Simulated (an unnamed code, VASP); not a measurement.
# YVO4 (Wakefieldite-(Y)) in two plane-wave programs

Wanted: the spread between two codes on one cell, functional and k mesh. The cell is taken from a series of VASP runs on this material, whose earlier steps may have relaxed, scaled or displaced it; both programs get it as it stands.

Method: plane waves, with VASP 6.6.1 beside it; band structure at LDA, band structure at PBE and band structure at r2SCAN, in the unnamed code.

## 1. The structure

It takes space group I4_1/amd (No. 141, tetragonal). The conventional cell has a = 7.118 Å, b = 7.118 Å, c = 6.289 Å, α = 90.00°, β = 90.00°, γ = 90.00°. Y has 8 O at 2.29 to 2.42 Å nearest. V has 4 O at 1.72 Å nearest. O has 1 V at 1.72 Å and 2 Y at 2.29 to 2.42 Å nearest. Farther neighbours and most contacts between anions are not listed.

Coordinates:

```cif
data_structure
_symmetry_space_group_name_H-M 'P 1'
_symmetry_Int_Tables_number 1
_cell_length_a 5.9350
_cell_length_b 5.9350
_cell_length_c 5.9350
_cell_angle_alpha 106.304
_cell_angle_beta 106.304
_cell_angle_gamma 116.009
_cell_volume 159.34
loop_
_atom_site_label
_atom_site_type_symbol
_atom_site_fract_x
_atom_site_fract_y
_atom_site_fract_z
_atom_site_occupancy
Y1 Y 0.00000 0.00000 0.00000 1
Y2 Y 0.75000 0.25000 0.50000 1
V3 V 0.25000 0.75000 0.50000 1
V4 V 0.50000 0.50000 0.00000 1
O5 O 0.67637 0.86102 0.18465 1
O6 O 0.61102 0.92637 0.68465 1
O7 O 0.67637 0.49172 0.81535 1
O8 O 0.24172 0.92637 0.31535 1
O9 O 0.07363 0.75828 0.68465 1
O10 O 0.13898 0.32363 0.81535 1
O11 O 0.07363 0.38898 0.31535 1
O12 O 0.50828 0.32363 0.18465 1
```

## 2. VASP: band structure, LDA

With cell and atoms fixed, the geometry can't cause a difference; cores, projectors, grids and the points listed under the comparison can.

Lines of VASP's logs that name or quote its potential files are left out.

File INCAR:

```
SYSTEM = YVO4
PREC = Accurate
ENCUT = 460
EDIFF = 1E-06
NELM = 100
ISMEAR = 0
SIGMA = 0.03
LREAL = .FALSE.
ALGO = Normal
GGA = CA
NBANDS = 82
ISPIN = 2
MAGMOM = 0 0 2 -2 0 0 0 0 0 0 0 0
LASPH = .TRUE.
LMAXMIX = 4
LORBIT = 11
LWAVE = .FALSE.
LCHARG = .FALSE.
KPAR = 16
```

File POSCAR:

```
YVO4
1.0
   -3.5591500000      3.5591500000      3.1446500000
    3.5591500000     -3.5591500000      3.1446500000
    3.5591500000      3.5591500000     -3.1446500000
Y V O
2 2 8
Direct
    0.0000000000      0.0000000000      0.0000000000
    0.7500000000      0.2500000000      0.5000000000
    0.2500000000      0.7500000000      0.5000000000
    0.5000000000      0.5000000000      0.0000000000
    0.6763732602      0.8610229508      0.1846496906
    0.6110229508      0.9263732602      0.6846496906
    0.6763732602      0.4917235696      0.8153503094
    0.2417235696      0.9263732602      0.3153503094
    0.0736267398      0.7582764304      0.6846496906
    0.1389770492      0.3236267398      0.8153503094
    0.0736267398      0.3889770492      0.3153503094
    0.5082764304      0.3236267398      0.1846496906
```

File KPOINTS:

```
Automatic mesh
0
Gamma
6 6 6
0 0 0
```

File KPOINTS_OPT:

```
Line mode
8
Line-mode
Reciprocal
  0.00000000   0.00000000   0.00000000 GAMMA
  0.00000000   0.00000000   0.50000000 X

  0.00000000   0.00000000   0.50000000 X
 -0.50000000   0.50000000   0.50000000 M

 -0.50000000   0.50000000   0.50000000 M
  0.00000000   0.00000000   0.00000000 GAMMA

  0.00000000   0.00000000   0.00000000 GAMMA
  0.44516056   0.44516056  -0.44516056 Z

  0.44516056   0.44516056  -0.44516056 Z
  0.25000000   0.25000000   0.25000000 P

  0.25000000   0.25000000   0.25000000 P
  0.00000000   0.50000000   0.00000000 N

  0.00000000   0.50000000   0.00000000 N
 -0.44516056   0.55483944   0.44516056 Z1

 -0.44516056   0.55483944   0.44516056 Z1
 -0.50000000   0.50000000   0.50000000 M

  0.00000000   0.00000000   0.50000000 X
  0.25000000   0.25000000   0.25000000 P
```

Potentials, in the order of the species: Y_sv, V_sv and O (LDA family, release 64).

Launch:

```
> mpirun -np 16 vasp_std
```

Numbers of over 12 decimals in the logs are rounded to 6 here.

Log:

```text
[banner, memory and clock lines left out]
running   16 mpi-ranks, on    1 nodes
 distrk:  each k-point on    1 cores,   16 groups
 distr:  one band on    1 cores,    1 groups

 POSCAR found type information on POSCAR Y V O
 POSCAR found :  3 types and      12 ions
|                                                                             |
|           W    W    AA    RRRRR   N    N  II  N    N   GGGG   !!!           |
|           W    W   A  A   R    R  NN   N  II  NN   N  G    G  !!!           |
|           W    W  A    A  R    R  N N  N  II  N N  N  G       !!!           |
|           W WW W  AAAAAA  RRRRR   N  N N  II  N  N N  G  GGG   !            |
|           WW  WW  A    A  R   R   N   NN  II  N   NN  G    G                |
|           W    W  A    A  R    R  N    N  II  N    N   GGGG   !!!           |
|                                                                             |
|     For optimal performance we recommend to set                             |
|       NCORE = 2 up to number-of-cores-per-socket                            |
|     NCORE specifies how many cores store one orbital (NPAR=cpu/NCORE).      |
|     This setting can greatly improve the performance of VASP for DFT.       |
|     The default, NCORE=1 might be grossly inefficient on modern             |
|     multi-core architectures or massively parallel machines. Do your        |
|     Unfortunately you need to use the default for GW and RPA                |
|     calculations (for HF NCORE is supported but not extensively tested      |
|     yet).                                                                   |
|                                                                             |

 LDA part: xc-table for (Slater(with rela. corr.)+CA(PZ))
 , standard interpolation
 POSCAR, INCAR and KPOINTS ok, starting setup
 FFT: planning ... GRIDC
 FFT: planning ... GRID_SOFT
 FFT: planning ... GRID
 WAVECAR not read
 entering main loop
       N       E                     dE             d eps       ncg     rms          rms(c)
DAV:   1     0.873482720465E+03    0.87348E+03   -0.47255E+04  9904   0.110E+03
DAV:   2    -0.743837433760E+02   -0.94787E+03   -0.89062E+03 10574   0.350E+02
DAV:   3    -0.141612693758E+03   -0.67229E+02   -0.66299E+02 11912   0.101E+02
DAV:   4    -0.143960045233E+03   -0.23474E+01   -0.23269E+01 15072   0.142E+01
DAV:   5    -0.144011427242E+03   -0.51382E-01   -0.51367E-01 11542   0.186E+00    0.872E+01
DAV:   6    -0.130007116432E+03    0.14004E+02   -0.77292E+01 11590   0.665E+01    0.509E+01
DAV:   7    -0.123363268530E+03    0.66438E+01   -0.71302E+01 10598   0.697E+01    0.519E+01
DAV:   8    -0.118130254389E+03    0.52330E+01   -0.82686E+00 11180   0.146E+01    0.247E+01
DAV:   9    -0.116513826390E+03    0.16164E+01   -0.17503E+00 12014   0.131E+01    0.805E+00
DAV:  10    -0.116435537211E+03    0.78289E-01   -0.43435E-01 10818   0.353E+00    0.280E+00
DAV:  11    -0.116410235997E+03    0.25301E-01   -0.83700E-02 10998   0.120E+00    0.529E-01
DAV:  12    -0.116409311926E+03    0.92407E-03   -0.61289E-03 11568   0.354E-01    0.314E-01
DAV:  13    -0.116409374262E+03   -0.62336E-04   -0.31308E-04 10942   0.747E-02    0.132E-01
DAV:  14    -0.116409345291E+03    0.28971E-04   -0.57964E-05 11396   0.424E-02    0.626E-02
DAV:  15    -0.116409331891E+03    0.13400E-04   -0.85905E-06 12608   0.210E-02    0.385E-02
DAV:  16    -0.116409328269E+03    0.36223E-05   -0.11831E-05 11314   0.191E-02    0.128E-02
DAV:  17    -0.116409327757E+03    0.51168E-06   -0.43855E-06  9466   0.118E-02
   1 F= -.11640933E+03 E0= -.11640933E+03  d E =-.262304E-39  mag=    -0.0000
 Start KPOINTS_OPT (optional k-point list driver)
k-point batch [1-30\72]
       N       E                     dE             ncg
DAV:   1    -0.106926758320E+05   -0.50871E+05     9984
DAV:   2    -0.381113396112E+05   -0.27419E+05    10882
DAV:   3    -0.400277906543E+05   -0.19165E+04    12012
DAV:   4    -0.400991863047E+05   -0.71396E+02    15352
DAV:   5    -0.401005113086E+05   -0.13250E+01    11428
DAV:   6    -0.401005314524E+05   -0.20144E-01    11364
DAV:   7    -0.401005319746E+05   -0.52215E-03    11216
DAV:   8    -0.401005319929E+05   -0.18290E-04     8794
DAV:   9    -0.401005319937E+05   -0.82653E-06     7216
[...]
k-point batch [61-72\72]
       N       E                     dE             ncg
DAV:   1     0.348881774509E+05   -0.29470E+05     4032
DAV:   2     0.239727357041E+05   -0.10915E+05     4334
DAV:   3     0.232082158871E+05   -0.76452E+03     4892
DAV:   4     0.231811148802E+05   -0.27101E+02     5976
DAV:   5     0.231806968610E+05   -0.41802E+00     4624
DAV:   6     0.231806923729E+05   -0.44881E-02     4510
DAV:   7     0.231806922502E+05   -0.12275E-03     4582
DAV:   8     0.231806922458E+05   -0.43483E-05     3704
DAV:   9     0.231806922456E+05   -0.19759E-06     2816
```

OUTCAR, selected parts (step 2):

```text
ion  position               nearest neighbor table
   1  0.000  0.000  0.000-   8 2.29   9 2.29   6 2.29  11 2.29  10 2.42   5 2.42  12 2.42   7 2.42
                             4 3.14   4 3.14   2 3.89   2 3.89   2 3.89   2 3.89
   2  0.750  0.250  0.500-   7 2.29  12 2.29  10 2.29   5 2.29  11 2.42   6 2.42   9 2.42   8 2.42
                             3 3.14   3 3.14   1 3.89   1 3.89   1 3.89   1 3.89
   3  0.250  0.750  0.500-   6 1.72  11 1.72   9 1.72   8 1.72   2 3.14   2 3.14
   4  0.500  0.500  0.000-   5 1.72  10 1.72   7 1.72  12 1.72   1 3.14   1 3.14
   5  0.676  0.861  0.185-   4 1.72   2 2.29   1 2.42
   6  0.611  0.926  0.685-   3 1.72   1 2.29   2 2.42
   7  0.676  0.492  0.815-   4 1.72   2 2.29   1 2.42
   8  0.242  0.926  0.315-   3 1.72   1 2.29   2 2.42
   9  0.074  0.758  0.685-   3 1.72   1 2.29   2 2.42
  10  0.139  0.324  0.815-   4 1.72   2 2.29   1 2.42
  11  0.074  0.389  0.315-   3 1.72   1 2.29   2 2.42
  12  0.508  0.324  0.185-   4 1.72   2 2.29   1 2.42

  LATTYP: Found a body centered tetragonal cell.
 ALAT       =     7.1183000000
 C/A-ratio  =     0.8835396092

 Subroutine GETGRP returns: Found 16 space group operations
 (whereof  8 operations were pure point group operations)

The static configuration has the point symmetry D_2d.
 The point group associated with its full space group is D_4h.

 Found     30 irreducible k-points:

   k-points           NKPTS =     30   k-points in BZ     NKDIM =     30   number of bands    NBANDS=     82

   dimension x,y,z NGX =    42 NGY =   42 NGZ =   42
   dimension x,y,z NGXF=    84 NGYF=   84 NGZF=   84

   ENCUT  =  460.0 eV  33.81 Ry    5.81 a.u.  10.38 10.38 10.38*2*pi/ulx,y,z

   NELECT =      96.0000    total number of electrons

 k-points in reciprocal lattice and weights: Automatic mesh
   0.00000000  0.00000000  0.00000000       0.005
   0.16666667  0.00000000  0.00000000       0.037
   0.33333333  0.00000000  0.00000000       0.037
   0.50000000  0.00000000 -0.00000000       0.019
   0.16666667  0.16666667 -0.00000000       0.037
   0.33333333  0.16666667 -0.00000000       0.074
   0.50000000  0.16666667 -0.00000000       0.074
  -0.33333333  0.16666667  0.00000000       0.074
  -0.16666667  0.16666667  0.00000000       0.019
[...]
-0.33333333 -0.33333333  0.33333333       0.009
   0.50000000  0.50000000  0.50000000       0.005

 average (electrostatic) potential at core
       1 -36.3598       2 -36.3598       3 -79.0819       4 -79.0819       5 -73.2988
       6 -73.2988       7 -73.2988       8 -73.2988       9 -73.2988      10 -73.2988
      11 -73.2988      12 -73.2988

 E-fermi :   1.3575

 spin component 1
 k-point     1 :       0.0000    0.0000    0.0000
  band No.  band energies     occupation
    ...
     44       0.6816      1.00000
     45       0.6816      1.00000
     46       0.7027      1.00000
     47       0.7027      1.00000
     48       1.0863      1.00000
     49       3.8499      0.00000
     50       4.5507      0.00000
     51       4.7637      0.00000
     52       4.8317      0.00000
     53       5.1066      0.00000
    ...

 k-point     2 :       0.1667    0.0000    0.0000
  band No.  band energies     occupation
    ...
     44       0.4600      1.00000
     45       0.6021      1.00000
     46       0.7485      1.00000
     47       0.8051      1.00000
     48       1.0627      1.00000
     49       4.0190      0.00000
     50       4.5795      0.00000
     51       4.7556      0.00000
     52       4.8206      0.00000
     53       5.2510      0.00000
    ...

 k-point     3 :       0.3333    0.0000    0.0000
  band No.  band energies     occupation
    ...
     44       0.1604      1.00000
     45       0.4407      1.00000
     46       0.5272      1.00000
     47       0.8620      1.00000
     48       1.0102      1.00000
     49       4.3751      0.00000
     50       4.6506      0.00000
     51       4.7391      0.00000
     52       4.7892      0.00000
     53       5.5337      0.00000
    ...

 k-point     4 :       0.5000    0.0000   -0.0000
  band No.  band energies     occupation
    ...
     44       0.0326      1.00000
     45       0.1941      1.00000
     46       0.3132      1.00000
     47       0.9335      1.00000
     48       0.9416      1.00000
     49       4.6015      0.00000
     50       4.7079      0.00000
     51       4.7188      0.00000
     52       4.7357      0.00000
     53       5.4744      0.00000
    ...

 k-point     5 :       0.1667    0.1667   -0.0000
  band No.  band energies     occupation
    ...
     44       0.2415      1.00000
     45       0.4668      1.00000
     46       0.7937      1.00000
     47       0.8009      1.00000
     48       1.0251      1.00000
     49       4.3156      0.00000
     50       4.6491      0.00000
     51       4.7468      0.00000
     52       4.7642      0.00000
     53       5.5393      0.00000
    ...

 k-point     6 :       0.3333    0.1667   -0.0000
  band No.  band energies     occupation
    ...
     44       0.0225      1.00000
     45       0.3679      1.00000
     46       0.4999      1.00000
     47       0.8174      1.00000
     48       0.9302      1.00000
     49       4.6192      0.00000
     50       4.7077      0.00000
     51       4.7190      0.00000
     52       4.7238      0.00000
     53       5.4683      0.00000
    ...

  Total       -6.1366344     -6.1366344     -8.4679205      0.0000000     -0.0000000      0.0000000
  in kB      -61.7043730    -61.7043730    -85.1456494      0.0000000     -0.0000000      0.0000000
  external PRESSURE =     -69.5181318 kB  Pullay stress =       0.0000000 kB

  energy-cutoff  :      460.00
  volume of cell :      159.34
      direct lattice vectors                 reciprocal lattice vectors
    -3.559150000  3.559150000  3.144650000     0.000000000  0.140482980  0.159000207
     3.559150000 -3.559150000  3.144650000     0.140482980  0.000000000  0.159000207
     3.559150000  3.559150000 -3.144650000     0.140482980  0.140482980  0.000000000

 POSITION                                       TOTAL-FORCE (eV/Angst)
 -----------------------------------------------------------------------------------
      0.00000      0.00000      0.00000         0.000000     -0.000000     -0.000000
     -0.00000      3.55915      1.57232         0.000000     -0.000000     -0.000000
      3.55915     -0.00000      1.57232         0.000000     -0.000000     -0.000000
      0.00000      0.00000      3.14465         0.000000     -0.000000     -0.000000
      1.31439      0.00000      4.25391        -0.310745     -0.000000     -0.284476
      3.55915      1.31439      2.68159         0.000000     -0.310745     -0.284476
      2.24476      3.55915      1.10926         0.310745     -0.000000     -0.284476
      3.55915     -1.31439      2.68159         0.000000      0.310745     -0.284476
      4.87354     -0.00000      0.46306        -0.310745     -0.000000      0.284476
      3.55915      2.24476     -1.10926         0.000000      0.310745      0.284476
      2.24476      0.00000      0.46306         0.310745     -0.000000      0.284476
     -0.00000      1.31439      2.03539         0.000000     -0.310745      0.284476
 -----------------------------------------------------------------------------------
    total drift:                               -0.000000      0.000000     -0.000000

  FREE ENERGIE OF THE ION-ELECTRON SYSTEM (eV)
  ---------------------------------------------------
  free  energy   TOTEN  =      -116.4093277572 eV

  energy  without entropy=     -116.4093277572  energy(sigma->0) =     -116.40932776

 total charge
# of ion       s       p       d       f       tot
--------------------------------------------------
    1        2.156   6.442   0.928   0.139   9.664
    2        2.156   6.442   0.928   0.139   9.664
    3        2.413   6.449   3.292   0.000  12.154
    4        2.413   6.449   3.292   0.000  12.154
    5        1.573   3.445   0.000   0.000   5.018
    6        1.573   3.445   0.000   0.000   5.018
    7        1.573   3.445   0.000   0.000   5.018
    8        1.573   3.445   0.000   0.000   5.018
    9        1.573   3.445   0.000   0.000   5.018
   10        1.573   3.445   0.000   0.000   5.018
   11        1.573   3.445   0.000   0.000   5.018
   12        1.573   3.445   0.000   0.000   5.018
--------------------------------------------------
tot         21.723  53.343   8.441   0.277  83.784

 magnetization (x)
# of ion       s       p       d       f       tot
--------------------------------------------------
    1       -0.000   0.000   0.000   0.000   0.000
    2        0.000  -0.000  -0.000  -0.000  -0.000
    3        0.000   0.000   0.000   0.000   0.000
    4       -0.000  -0.000  -0.000   0.000  -0.000
    5       -0.000   0.000   0.000   0.000   0.000
    6        0.000  -0.000   0.000   0.000  -0.000
    7       -0.000   0.000   0.000   0.000   0.000
    8        0.000  -0.000   0.000   0.000  -0.000
    9        0.000  -0.000   0.000   0.000  -0.000
   10       -0.000   0.000   0.000   0.000   0.000
   11        0.000  -0.000   0.000   0.000  -0.000
   12       -0.000   0.000   0.000   0.000   0.000
--------------------------------------------------
tot          0.000   0.000   0.000   0.000   0.000

[... 1 further part left out ...]
```

The moments of VASP's start collapse, so its state is non-magnetic.

(Continued in part 2 of 3.)

[Lines on the potential files, build, host, timing and source positions are cut from VASP's logs without a mark.]

[Logs are printed without paths, hosts, clocks, repeated set-up lines and the standing remarks that a program may print on its own settings, such as how far it seeks lower states.]

[Hosts, paths, dates, database ids (printed as entryN), source tags and the programs' standing remarks are cut or masked in the printed files.]
